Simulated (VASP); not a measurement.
# PbS (Galena) (Fm-3m) in VASP: notebook

One crystal, PbS (Galena), is run at these levels: PBE, LDA; tasks: single point.

Everything below comes from runs of VASP 6.6.1. Logs are shortened: lines on timing, memory, paths and dates and some standing lists are left out, and cuts for length are marked.

## 1. The cell of the first run

The structure is cubic, space group Fm-3m (No. 225). The conventional cell has a = 6.039 Å, b = 6.039 Å, c = 6.039 Å, α = 90.00°, β = 90.00°, γ = 90.00°. Pb (site symmetry m-3m) has 6 S at 3.02 Å as nearest neighbours. S (site symmetry m-3m) has 6 Pb at 3.02 Å as nearest neighbours.

## 2. Single point, PBE (strain hydro of +0.005)

Contents of INCAR:

```
SYSTEM = PbS
PREC = Accurate ; ENCUT = 520
EDIFF = 1E-7 ; ISMEAR = 0
SIGMA = 0.01 ; LREAL = .FALSE.
LASPH = .TRUE. ; NELM = 80
ALGO = Normal ; ISIF = 2
LWAVE = .FALSE. ; LCHARG = .TRUE.
GGA = PE ; LELF = .TRUE.
LVHAR = .TRUE. ; NBANDS = 17
```

Contents of KPOINTS:

```
Automatic mesh
0
G
  8 8 8
  0 0 0
```

Contents of POSCAR:

```
PbS
1.0
    0.0000000000      3.0195321057      3.0195321057
    3.0195321057      0.0000000000      3.0195321057
    3.0195321057      3.0195321057      0.0000000000
Pb S
1 1
Direct
    0.0000000000      0.0000000000      0.0000000000
    0.5000000000      0.5000000000      0.5000000000
```

Potentials or basis: VASP PAW PBE potentials, release 64 (Pb_d, S).

Command:

```bash
> cat potpaw_PBE.64/Pb_d/POTCAR potpaw_PBE.64/S/POTCAR > POTCAR
> mpirun -np 1 vasp_std > vasp.out
```

OUTCAR:

```text
SYSTEM = PbS
   PREC = Accurate
   ENCUT = 520
   EDIFF = 1E-7
   ISMEAR = 0
   LREAL = .FALSE.
   LASPH = .TRUE.
   NELM = 80
   ISIF = 2
   GGA = PE

 ion  position               nearest neighbor table
   1  0.000  0.000  0.000-   2 3.02   2 3.02   2 3.02   2 3.02   2 3.02   2 3.02
   2  0.500  0.500  0.500-   1 3.02   1 3.02   1 3.02   1 3.02   1 3.02   1 3.02

  LATTYP: Found a face centered cubic cell.
 ALAT       =     6.0390642114

  Lattice vectors:

 A1 = (   0.0000000000,   3.0195321057,   3.0195321057)
 A2 = (   3.0195321057,   0.0000000000,   3.0195321057)
 A3 = (   3.0195321057,   3.0195321057,   0.0000000000)

Analysis of symmetry for initial positions (statically):
=====================================================================
 Subroutine PRICEL returns:
 Original cell was already a primitive cell.

 Routine SETGRP: Setting up the symmetry group for a
 face centered cubic supercell.

 Subroutine GETGRP returns: Found 48 space group operations
 (whereof 48 operations were pure point group operations)
 out of a pool of 48 trial point group operations.

The static configuration has the point symmetry O_h .

Analysis of symmetry for dynamics (positions and initial velocities):
=====================================================================
 Subroutine PRICEL returns:
 Original cell was already a primitive cell.

 Routine SETGRP: Setting up the symmetry group for a
 face centered cubic supercell.

 Subroutine GETGRP returns: Found 48 space group operations
 (whereof 48 operations were pure point group operations)
 out of a pool of 48 trial point group operations.

The dynamic configuration has the point symmetry O_h .

 Subroutine INISYM returns: Found 48 space group operations
 (whereof 48 operations are pure point group operations),
 and found     1 'primitive' translations

----------------------------------------------------------------------------------------

                                     Primitive cell

  volume of cell :      55.0616

  direct lattice vectors                    reciprocal lattice vectors
     0.000000000  3.019532106  3.019532106    -0.165588569  0.165588569  0.165588569
     3.019532106  0.000000000  3.019532106     0.165588569 -0.165588569  0.165588569
     3.019532106  3.019532106  0.000000000     0.165588569  0.165588569 -0.165588569

  length of vectors
     4.270263256  4.270263256  4.270263256     0.286807814  0.286807814  0.286807814

  position of ions in fractional coordinates (direct lattice)
     0.000000000  0.000000000  0.000000000
     0.500000000  0.500000000  0.500000000

  ion indices of the primitive-cell ions
   primitive index   ion index
                 1           1
                 2           2

----------------------------------------------------------------------------------------

 KPOINTS: Automatic mesh

Automatic generation of k-mesh.
 Grid dimensions read from file:
 generate k-points for:    8    8    8

 Generating k-lattice:

  Cartesian coordinates                     Fractional coordinates (reciprocal lattice)
    -0.020698571  0.020698571  0.020698571     0.125000000  0.000000000  0.000000000
     0.020698571 -0.020698571  0.020698571     0.000000000  0.125000000  0.000000000
     0.020698571  0.020698571 -0.020698571     0.000000000  0.000000000  0.125000000

  Length of vectors
     0.035850977  0.035850977  0.035850977

  Shift w.r.t. Gamma in fractional coordinates (k-lattice)
     0.000000000  0.000000000  0.000000000

 Subroutine IBZKPT returns following result:
 ===========================================

 Found     29 irreducible k-points:

 Following reciprocal coordinates:
            Coordinates               Weight
  0.000000  0.000000  0.000000      1.000000
  0.125000  0.000000  0.000000      8.000000
  0.250000  0.000000  0.000000      8.000000
  0.375000  0.000000  0.000000      8.000000
  0.500000  0.000000  0.000000      4.000000
  0.125000  0.125000  0.000000      6.000000
[... 16 lines left out ...]
  0.500000  0.250000  0.125000     48.000000
 -0.375000  0.250000  0.125000     24.000000
 [... further k-points ...]
   k-points           NKPTS =     29   k-points in BZ     NKDIM =     29   number of bands    NBANDS=     17
   number of dos      NEDOS =    301   number of ions     NIONS =      2
   total plane-waves  NPLWV =  32768
   dimension x,y,z NGX =    32 NGY =   32 NGZ =   32
   dimension x,y,z NGXF=    64 NGYF=   64 NGZF=   64
   ions per type =               1   1
   NGX,Y,Z   is equivalent  to a cutoff of  12.46, 12.46, 12.46 a.u.
   NGXF,Y,Z  is equivalent  to a cutoff of  24.92, 24.92, 24.92 a.u.
 SYSTEM =  PbS
   PREC   = accura    normal or accurate (medium, high low for compatibility)
   ISTART =      0    job   : 0-new  1-cont  2-samecut
   ICHARG =      2    charge: 1-file 2-atom 10-const
   ISPIN  =      1    spin polarized calculation?
   LNONCOLLINEAR =      F non collinear calculations
   LSORBIT =      F    spin-orbit coupling
   LASPH  =      T    aspherical Exc in radial PAW
   ENCUT  =  520.0 eV  38.22 Ry    6.18 a.u.   7.94  7.94  7.94*2*pi/ulx,y,z
   NELM   =     80;   NELMIN=  2; NELMDL= -5     # of ELM steps
   EDIFF  = 0.1E-06   stopping-criterion for ELM
   LREAL  =      F    real-space projection
   EDIFFG = 0.1E-05   stopping-criterion for IOM
   NSW    =      0    number of steps for IOM
   IBRION =     -1    ionic relax: 0-MD 1-quasi-New 2-CG
   NFREE  =      0    steps in history (QN), initial steepest desc. (CG)
   ISIF   =      2    stress and relaxation
   ISYM   =      2    0-nonsym 1-usesym 2-fastsym
   POTIM  = 0.5000    time-step for ionic-motion
   TEBEG  =    0.0;   TEEND  =   0.0 temperature during run
   PSTRESS=    0.0 pullay stress
   NELECT =      20.0000    total number of electrons
   NUPDOWN=      -1.0000    fix difference up-down
   EMIN   =  10.00;   EMAX   =-10.00  energy-range for DOS
   EFERMI =   0.00;   METHOD = LEGACY
   ISMEAR =     0;   SIGMA  =   0.01  broadening in eV -4-tet -1-fermi 0-gaus
   EFERMI_NEDOS =   21; number of points for ismear=-14 and -15
   IALGO  =     38    algorithm
   IMIX   =      4    mixing-type and parameters
     AMIX     =   0.40;   BMIX     =  1.00
     AMIX_MAG =   1.60;   BMIX_MAG =  1.00
  volume/ion in A,a.u.               =      27.53       185.79
  Fermi-wavevector in a.u.,A,eV,Ry     =   1.168069  2.207330 18.563589  1.364385
  Thomas-Fermi vector in A             =   2.304561
   LORBIT       =      0    0 simple, 1 ext, 2 COOP (PROOUT), +10 PAW based schemes
   GGA     = PE    functional components
   LHFCALC =     F    Hartree Fock is set to
   AEXX    =    0.0000 exact exchange contribution
   IVDW    =     0    specifies the selected vdW correction
   LEPSILON=     F    determine dielectric tensor
   LRPA    =     F    only Hartree local field effects (RPA)
 non-spin polarized calculation
 Gauss-broadening in eV      SIGMA  =   0.01
  energy-cutoff  :      520.00
  volume of cell :       55.06
 maximum number of plane-waves:      1524
   NGX = 15   NGY = 15   NGZ = 15

 number of electron      20.0000006 magnetization

 Free energy of the ion-electron system (eV)
  ---------------------------------------------------
  ext. energy  EPLUGINS =         0.00000000
  ---------------------------------------------------
  free energy    TOTEN  =        -8.76787751 eV

  energy without entropy =       -8.76787751  energy(sigma->0) =       -8.76787751

 E-fermi :   5.1224     XC(G=0):  -9.4311

 val. band max:        5.0797600453   @ k =   0.5000   0.0000   0.0000
 cond. band min:       5.6268213873   @ k =   0.5000   0.0000   0.0000
 fundamental gap:      0.5470613419
 Fermi energy:         5.1224111418

 k-point     1 :       0.0000    0.0000    0.0000
  band No.  band energies     occupation
      1     -11.6152      2.00000
      2     -11.6152      2.00000
      3     -11.6152      2.00000
      4     -11.5976      2.00000
      5     -11.5976      2.00000
      6      -7.9948      2.00000
[... 9 lines left out ...]
     16      11.9950      0.00000
     17      13.9378      0.00000

 k-point     2 :       0.1250    0.0000    0.0000
  band No.  band energies     occupation
      1     -11.6145      2.00000
      2     -11.6124      2.00000
      3     -11.6124      2.00000
      4     -11.5985      2.00000
      5     -11.5985      2.00000
      6      -7.8730      2.00000
[... 9 lines left out ...]
     16      12.3424      0.00000
     17      14.9776      0.00000

 k-point     3 :       0.2500    0.0000    0.0000
  band No.  band energies     occupation
      1     -11.6148      2.00000
      2     -11.6148      2.00000
      3     -11.6131      2.00000
      4     -11.5914      2.00000
      5     -11.5914      2.00000
      6      -7.5371      2.00000
[... 9 lines left out ...]
     16      13.1720      0.00000
     17      16.7726      0.00000

 k-point     4 :       0.3750    0.0000    0.0000
  band No.  band energies     occupation
      1     -11.6220      2.00000
      2     -11.6220      2.00000
      3     -11.6119      2.00000
      4     -11.5795      2.00000
      5     -11.5795      2.00000
      6      -7.1083      2.00000
[... 9 lines left out ...]
     16      14.3777      0.00000
     17      16.7054      0.00000
[... 343 lines left out ...]
      1     -11.6340      2.00000
      2     -11.6179      2.00000
      3     -11.6040      2.00000
      4     -11.5917      2.00000
      5     -11.5822      2.00000
      6      -7.2548      2.00000
[... 9 lines left out ...]
     16      14.9330      0.00000
     17      15.2850      0.00000

 k-point    23 :       0.5000    0.2500    0.1250
  band No.  band energies     occupation
      1     -11.6456      2.00000
      2     -11.6121      2.00000
      3     -11.6064      2.00000
      4     -11.5869      2.00000
      5     -11.5776      2.00000
      6      -6.8811      2.00000
[... 9 lines left out ...]
     16      15.3738      0.00000
     17      16.3271      0.00000

 k-point    24 :      -0.3750    0.2500    0.1250
  band No.  band energies     occupation
      1     -11.6499      2.00000
      2     -11.6126      2.00000
      3     -11.6004      2.00000
      4     -11.5909      2.00000
      5     -11.5741      2.00000
      6      -6.6961      2.00000
[... 9 lines left out ...]
     16      16.0592      0.00000
     17      16.2337      0.00000

 [... further k-points ...]

------------------------ aborting loop because EDIFF is reached ----------------------------------------

  FORCE on cell =-STRESS in cart. coord.  units (eV):
  Direction    XX          YY          ZZ          XY          YZ          ZX
  --------------------------------------------------------------------------------------
  -------------------------------------------------------------------------------------
  Total       -0.2894704     -0.2894704     -0.2894704      0.0000000      0.0000000     -0.0000000
  in kB       -8.4229792     -8.4229792     -8.4229792      0.0000000      0.0000000     -0.0000000
  external PRESSURE =      -8.4229792 kB  Pullay stress =       0.0000000 kB

 VOLUME and BASIS-vectors are now :
 -----------------------------------------------------------------------------
  energy-cutoff  :      520.00
  volume of cell :       55.06
      direct lattice vectors                 reciprocal lattice vectors
     0.000000000  3.019532106  3.019532106    -0.165588569  0.165588569  0.165588569
     3.019532106  0.000000000  3.019532106     0.165588569 -0.165588569  0.165588569
     3.019532106  3.019532106  0.000000000     0.165588569  0.165588569 -0.165588569

 POSITION                                       TOTAL-FORCE (eV/Angst)
 -----------------------------------------------------------------------------------
      0.00000      0.00000      0.00000         0.000000     -0.000000     -0.000000
      3.01953      3.01953      3.01953        -0.000000      0.000000      0.000000
 -----------------------------------------------------------------------------------
    total drift:                                0.000000     -0.000000     -0.000000

  FREE ENERGIE OF THE ION-ELECTRON SYSTEM (eV)
  ---------------------------------------------------
  free  energy   TOTEN  =        -8.7678775111 eV

  energy  without entropy=       -8.7678775111  energy(sigma->0) =       -8.76787751
```

It took 26 s on 1 thread of AMD EPYC 9R45 (Zen 5), shared host; peak memory 0.15 GiB.

What came out:

| Quantity | Value |
| --- | --- |
| Free energy | -8.7679 eV |
| Pressure | -0.8 GPa |
| Band gap on the k mesh | 0.55 eV, direct |

Caveat: spin-orbit coupling is left out, which as a rule narrows the gap of such compounds by several tenths of an eV.

[end of part 1 of 2]
